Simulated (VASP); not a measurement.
# BaPb3 (Pm-3m) in VASP: single point with r2SCAN+D3(BJ)

Aim: the single point of BaPb3 with r2SCAN+D3(BJ).

All numbers are computed with VASP 6.6.1; they aren't measurements. Logs are shortened: lines on timing, memory, paths and dates and some standing lists are left out, and cuts for length are marked.

### 1 The cell of the first run

The structure is cubic, space group Pm-3m (No. 221). The conventional cell has a = 5.124 Å, b = 5.124 Å, c = 5.124 Å, α = 90.00°, β = 90.00°, γ = 90.00°. Within 4.8 Å of Ba (site symmetry m-3m) lie 12 Pb at 3.62 Å. Pb (site symmetry 4/mmm) has 4 Ba at 3.62 Å and 8 Pb at 3.62 Å within 4.8 Å.

### 2 Single point, r2SCAN+D3(BJ)

Input file POSCAR:

```
BaPb3
1.0
    5.1237790000      0.0000000000      0.0000000000
    0.0000000000      5.1237790000      0.0000000000
    0.0000000000      0.0000000000      5.1237790000
Ba Pb
1 3
Direct
    0.0000000000      0.0000000000      0.0000000000
    0.0000000000      0.5000000000      0.5000000000
    0.5000000000      0.0000000000      0.5000000000
    0.5000000000      0.5000000000      0.0000000000
```

Input file INCAR.step1:

```
ALGO     = Normal         # electronic algorithm
EDIFF    = 1E-4           # SCF threshold, eV
ENCUT    = 520            # plane-wave cutoff, eV
GGA      = PE             # functional
ISMEAR   = 0              # smearing method
LASPH    = T              # aspherical terms in the spheres
LCHARG   = F              # write CHGCAR
LREAL    = F              # projectors in reciprocal space
LWAVE    = T              # write WAVECAR
NBANDS   = 34             # bands
NELM     = 100            # most SCF steps
PREC     = Accurate       # precision mode
SIGMA    = 0.01           # smearing width, eV
```

Input file INCAR.step2:

```
ALGO     = Normal         # electronic algorithm
EDIFF    = 1E-6           # SCF threshold, eV
ENCUT    = 520            # plane-wave cutoff, eV
ISIF     = 2              # what is computed and relaxed
ISMEAR   = 0              # smearing method
ISTART   = 1            
IVDW     = 12             # dispersion correction
LASPH    = T              # aspherical terms in the spheres
LCHARG   = F              # write CHGCAR
LMIXTAU  = T            
LREAL    = F              # projectors in reciprocal space
LWAVE    = F              # write WAVECAR
METAGGA  = R2SCAN         # meta-GGA
NBANDS   = 34             # bands
NELM     = 100            # most SCF steps
PREC     = Accurate       # precision mode
SIGMA    = 0.01           # smearing width, eV
VDW_A1   = 0.49484001   
VDW_A2   = 5.73083694   
VDW_S6   = 1.0          
VDW_S8   = 0.78981345
```

Input file KPOINTS:

```
k-points
0
Gamma
  3 3 3
```

Potentials or basis: VASP PAW PBE potentials, release 64 (Ba_sv, Pb_d).

On the command line:

```sh
> cat potpaw_PBE.64/Ba_sv/POTCAR potpaw_PBE.64/Pb_d/POTCAR > POTCAR
> cp INCAR.step1 INCAR
> mpirun -np 1 vasp_std > vasp.out
> cp INCAR.step2 INCAR
> mpirun -np 1 vasp_std > vasp.out
```

OUTCAR:

```text
EDIFF = 1E-6
   ENCUT = 520
   ISIF = 2
   ISMEAR = 0
   ISTART = 1
   IVDW = 12
   LASPH = T
   LREAL = F
   METAGGA = R2SCAN
   NELM = 100
   PREC = Accurate
 IVDW          = 12

 ion  position               nearest neighbor table
   1  0.000  0.000  0.000-   2 3.62   3 3.62   4 3.62   2 3.62   3 3.62   2 3.62   4 3.62   2 3.62
                             3 3.62   4 3.62   3 3.62   4 3.62
   2  0.000  0.500  0.500-   1 3.62   3 3.62   4 3.62   1 3.62   4 3.62   1 3.62   3 3.62   1 3.62
                             3 3.62   4 3.62   4 3.62   3 3.62
   3  0.500  0.000  0.500-   1 3.62   2 3.62   4 3.62   1 3.62   4 3.62   2 3.62   4 3.62   4 3.62
                             1 3.62   2 3.62   1 3.62   2 3.62
   4  0.500  0.500  0.000-   1 3.62   2 3.62   3 3.62   2 3.62   3 3.62   1 3.62   3 3.62   3 3.62
                             1 3.62   2 3.62   2 3.62   1 3.62

  LATTYP: Found a simple cubic cell.
 ALAT       =     5.1237790000

  Lattice vectors:

 A1 = (   5.1237790000,   0.0000000000,   0.0000000000)
 A2 = (   0.0000000000,   5.1237790000,   0.0000000000)
 A3 = (   0.0000000000,   0.0000000000,   5.1237790000)

Analysis of symmetry for initial positions (statically):
=====================================================================
 Subroutine PRICEL returns:
 Original cell was already a primitive cell.

 Routine SETGRP: Setting up the symmetry group for a
 simple cubic supercell.

 Subroutine GETGRP returns: Found 48 space group operations
 (whereof 48 operations were pure point group operations)
 out of a pool of 48 trial point group operations.

The static configuration has the point symmetry O_h .

Analysis of symmetry for dynamics (positions and initial velocities):
=====================================================================
 Subroutine PRICEL returns:
 Original cell was already a primitive cell.

 Routine SETGRP: Setting up the symmetry group for a
 simple cubic supercell.

 Subroutine GETGRP returns: Found 48 space group operations
 (whereof 48 operations were pure point group operations)
 out of a pool of 48 trial point group operations.

The dynamic configuration has the point symmetry O_h .

 Subroutine INISYM returns: Found 48 space group operations
 (whereof 48 operations are pure point group operations),
 and found     1 'primitive' translations

----------------------------------------------------------------------------------------

                                     Primitive cell

  volume of cell :     134.5151

  direct lattice vectors                    reciprocal lattice vectors
     5.123779000  0.000000000  0.000000000     0.195168449  0.000000000  0.000000000
     0.000000000  5.123779000  0.000000000     0.000000000  0.195168449  0.000000000
     0.000000000  0.000000000  5.123779000     0.000000000  0.000000000  0.195168449

  length of vectors
     5.123779000  5.123779000  5.123779000     0.195168449  0.195168449  0.195168449

  position of ions in fractional coordinates (direct lattice)
     0.000000000  0.000000000  0.000000000
     0.000000000  0.500000000  0.500000000
     0.500000000  0.000000000  0.500000000
     0.500000000  0.500000000  0.000000000

  ion indices of the primitive-cell ions
   primitive index   ion index
                 1           1
                 2           2
                 3           3
                 4           4

----------------------------------------------------------------------------------------

 KPOINTS: k-points

Automatic generation of k-mesh.
 Grid dimensions read from file:
 generate k-points for:    3    3    3

 Generating k-lattice:

  Cartesian coordinates                     Fractional coordinates (reciprocal lattice)
     0.065056150  0.000000000  0.000000000     0.333333333  0.000000000  0.000000000
     0.000000000  0.065056150  0.000000000     0.000000000  0.333333333  0.000000000
     0.000000000  0.000000000  0.065056150     0.000000000  0.000000000  0.333333333

  Length of vectors
     0.065056150  0.065056150  0.065056150

  Shift w.r.t. Gamma in fractional coordinates (k-lattice)
     0.000000000  0.000000000  0.000000000

 Subroutine IBZKPT returns following result:
 ===========================================

 Found      4 irreducible k-points:

 Following reciprocal coordinates:
            Coordinates               Weight
  0.000000  0.000000  0.000000      1.000000
  0.333333  0.000000  0.000000      6.000000
  0.333333  0.333333  0.000000     12.000000
  0.333333  0.333333  0.333333      8.000000
   k-points           NKPTS =      4   k-points in BZ     NKDIM =      4   number of bands    NBANDS=     34
   number of dos      NEDOS =    301   number of ions     NIONS =      4
   total plane-waves  NPLWV =  64000
   dimension x,y,z NGX =    40 NGY =   40 NGZ =   40
   dimension x,y,z NGXF=    80 NGYF=   80 NGZF=   80
   ions per type =               1   3
   NGX,Y,Z   is equivalent  to a cutoff of  12.98, 12.98, 12.98 a.u.
   NGXF,Y,Z  is equivalent  to a cutoff of  25.96, 25.96, 25.96 a.u.
 SYSTEM =  unknown system
   PREC   = accura    normal or accurate (medium, high low for compatibility)
   ISTART =      1    job   : 0-new  1-cont  2-samecut
   ICHARG =      0    charge: 1-file 2-atom 10-const
   ISPIN  =      1    spin polarized calculation?
   LNONCOLLINEAR =      F non collinear calculations
   LSORBIT =      F    spin-orbit coupling
   LASPH  =      T    aspherical Exc in radial PAW
   ENCUT  =  520.0 eV  38.22 Ry    6.18 a.u.   9.53  9.53  9.53*2*pi/ulx,y,z
   NELM   =    100;   NELMIN=  2; NELMDL=  0     # of ELM steps
   EDIFF  = 0.1E-05   stopping-criterion for ELM
   LREAL  =      F    real-space projection
   EDIFFG = 0.1E-04   stopping-criterion for IOM
   NSW    =      0    number of steps for IOM
   IBRION =     -1    ionic relax: 0-MD 1-quasi-New 2-CG
   NFREE  =      0    steps in history (QN), initial steepest desc. (CG)
   ISIF   =      2    stress and relaxation
   ISYM   =      2    0-nonsym 1-usesym 2-fastsym
   POTIM  = 0.5000    time-step for ionic-motion
   TEBEG  =    0.0;   TEEND  =   0.0 temperature during run
   PSTRESS=    0.0 pullay stress
   NELECT =      52.0000    total number of electrons
   NUPDOWN=      -1.0000    fix difference up-down
   EMIN   =  10.00;   EMAX   =-10.00  energy-range for DOS
   EFERMI =   0.00;   METHOD = LEGACY
   ISMEAR =     0;   SIGMA  =   0.01  broadening in eV -4-tet -1-fermi 0-gaus
   EFERMI_NEDOS =   21; number of points for ismear=-14 and -15
   IALGO  =     38    algorithm
   IMIX   =      4    mixing-type and parameters
     AMIX     =   0.40;   BMIX     =  1.00
     AMIX_MAG =   1.60;   BMIX_MAG =  1.00
  volume/ion in A,a.u.               =      33.63       226.94
  Fermi-wavevector in a.u.,A,eV,Ry     =   1.192575  2.253639 19.350671  1.422234
  Thomas-Fermi vector in A             =   2.328610
   LORBIT       =      0    0 simple, 1 ext, 2 COOP (PROOUT), +10 PAW based schemes
   METAGGA = R2SCAN    functional components
   LHFCALC =     F    Hartree Fock is set to
   AEXX    =    0.0000 exact exchange contribution
   IVDW    =    12    specifies the selected vdW correction
   LEPSILON=     F    determine dielectric tensor
   LRPA    =     F    only Hartree local field effects (RPA)
 non-spin polarized calculation
 Gauss-broadening in eV      SIGMA  =   0.01
  energy-cutoff  :      520.00
  volume of cell :      134.52
 maximum number of plane-waves:      3695
 NGX is ok and might be reduce to    40
   NGX = 19   NGY = 19   NGZ = 19

 number of electron      52.0000008 magnetization

 Free energy of the ion-electron system (eV)
  ---------------------------------------------------
  ext. energy  EPLUGINS =         0.00000000
  ---------------------------------------------------
  free energy    TOTEN  =      -197.21650925 eV

  energy without entropy =     -197.21554562  energy(sigma->0) =     -197.21602744

 E-fermi :   6.0658     XC(G=0): -10.3653

 val. band max:        5.2457861745   @ k =   0.3333   0.3333   0.0000
 cond. band min:       6.0755833494   @ k =   0.3333   0.3333   0.0000
 fundamental gap:      0.8297971749
 Fermi energy:         6.0658041041

 k-point     1 :       0.0000    0.0000    0.0000
  band No.  band energies     occupation
      1     -23.1668      2.00000
      2     -12.0184      2.00000
      3     -12.0184      2.00000
      4     -12.0184      2.00000
      5     -11.9929      2.00000
      6     -11.9043      2.00000
[... 26 lines left out ...]
     33       8.7434      0.00000
     34       9.0996      0.00000

 k-point     2 :       0.3333    0.0000    0.0000
  band No.  band energies     occupation
      1     -23.1634      2.00000
      2     -12.0075      2.00000
      3     -11.9613      2.00000
      4     -11.9501      2.00000
      5     -11.9501      2.00000
      6     -11.8979      2.00000
[... 26 lines left out ...]
     33       9.2133      0.00000
     34      11.0977      0.00000

 k-point     3 :       0.3333    0.3333    0.0000
  band No.  band energies     occupation
      1     -23.1607      2.00000
      2     -11.9566      2.00000
      3     -11.9505      2.00000
      4     -11.9189      2.00000
      5     -11.9156      2.00000
      6     -11.9108      2.00000
[... 26 lines left out ...]
     33      10.7979      0.00000
     34      11.0259      0.00000

 k-point     4 :       0.3333    0.3333    0.3333
  band No.  band energies     occupation
      1     -23.1587      2.00000
      2     -11.9586      2.00000
      3     -11.9338      2.00000
      4     -11.9338      2.00000
      5     -11.9332      2.00000
      6     -11.8929      2.00000
[... 26 lines left out ...]
     33      10.0205      0.00000
     34      10.0205      0.00000

------------------------ aborting loop because EDIFF is reached ----------------------------------------

 Edisp (eV)   -0.70606

 E8    (eV) :    -0.3060

  FORCE on cell =-STRESS in cart. coord.  units (eV):
  Direction    XX          YY          ZZ          XY          YZ          ZX
  --------------------------------------------------------------------------------------
  -------------------------------------------------------------------------------------
  Total      -1.60817    -1.60817    -1.60817    -0.00000     0.00000    -0.00000
  in kB     -19.15453   -19.15453   -19.15453    -0.00000     0.00000    -0.00000
  external pressure =      -19.15 kB  Pullay stress =        0.00 kB

 VOLUME and BASIS-vectors are now :
 -----------------------------------------------------------------------------
  energy-cutoff  :      520.00
  volume of cell :      134.52
      direct lattice vectors                 reciprocal lattice vectors
     5.123779000  0.000000000  0.000000000     0.195168449  0.000000000  0.000000000
     0.000000000  5.123779000  0.000000000     0.000000000  0.195168449  0.000000000
     0.000000000  0.000000000  5.123779000     0.000000000  0.000000000  0.195168449

 POSITION                                       TOTAL-FORCE (eV/Angst)
 -----------------------------------------------------------------------------------
      0.00000      0.00000      0.00000         0.000000      0.000000      0.000000
      0.00000      2.56189      2.56189         0.000000      0.000000      0.000000
      2.56189      0.00000      2.56189         0.000000      0.000000      0.000000
      2.56189      2.56189      0.00000         0.000000      0.000000      0.000000
 -----------------------------------------------------------------------------------
    total drift:                               -0.000000     -0.000000     -0.000000

  FREE ENERGIE OF THE ION-ELECTRON SYSTEM (eV)
  ---------------------------------------------------
  free  energy   TOTEN  =      -197.9225724927 eV

  energy  without entropy=     -197.9216088613  energy(sigma->0) =     -197.92209068
```

It took 2.4 min on 1 thread of Intel Xeon 8259CL, shared host; peak memory 0.27 GiB.

What came out:

```yaml
Free_energy: -197.9226 eV
Pressure: -1.9 GPa
Band_gap_on_the_k_mesh: zero (bands 26 and 27 overlap by 1.19 eV)
Dispersion_energy_per_atom: -0.177 eV
```

Caveat: the k points lie up to 0.41 Å⁻¹ apart, too coarse for converged energies and pressures of a metal; three body term missing; the PAW data sets were made with another functional, which shifts forces and pressure a little; spin-orbit coupling is left out, which moves the levels of the heavy elements.
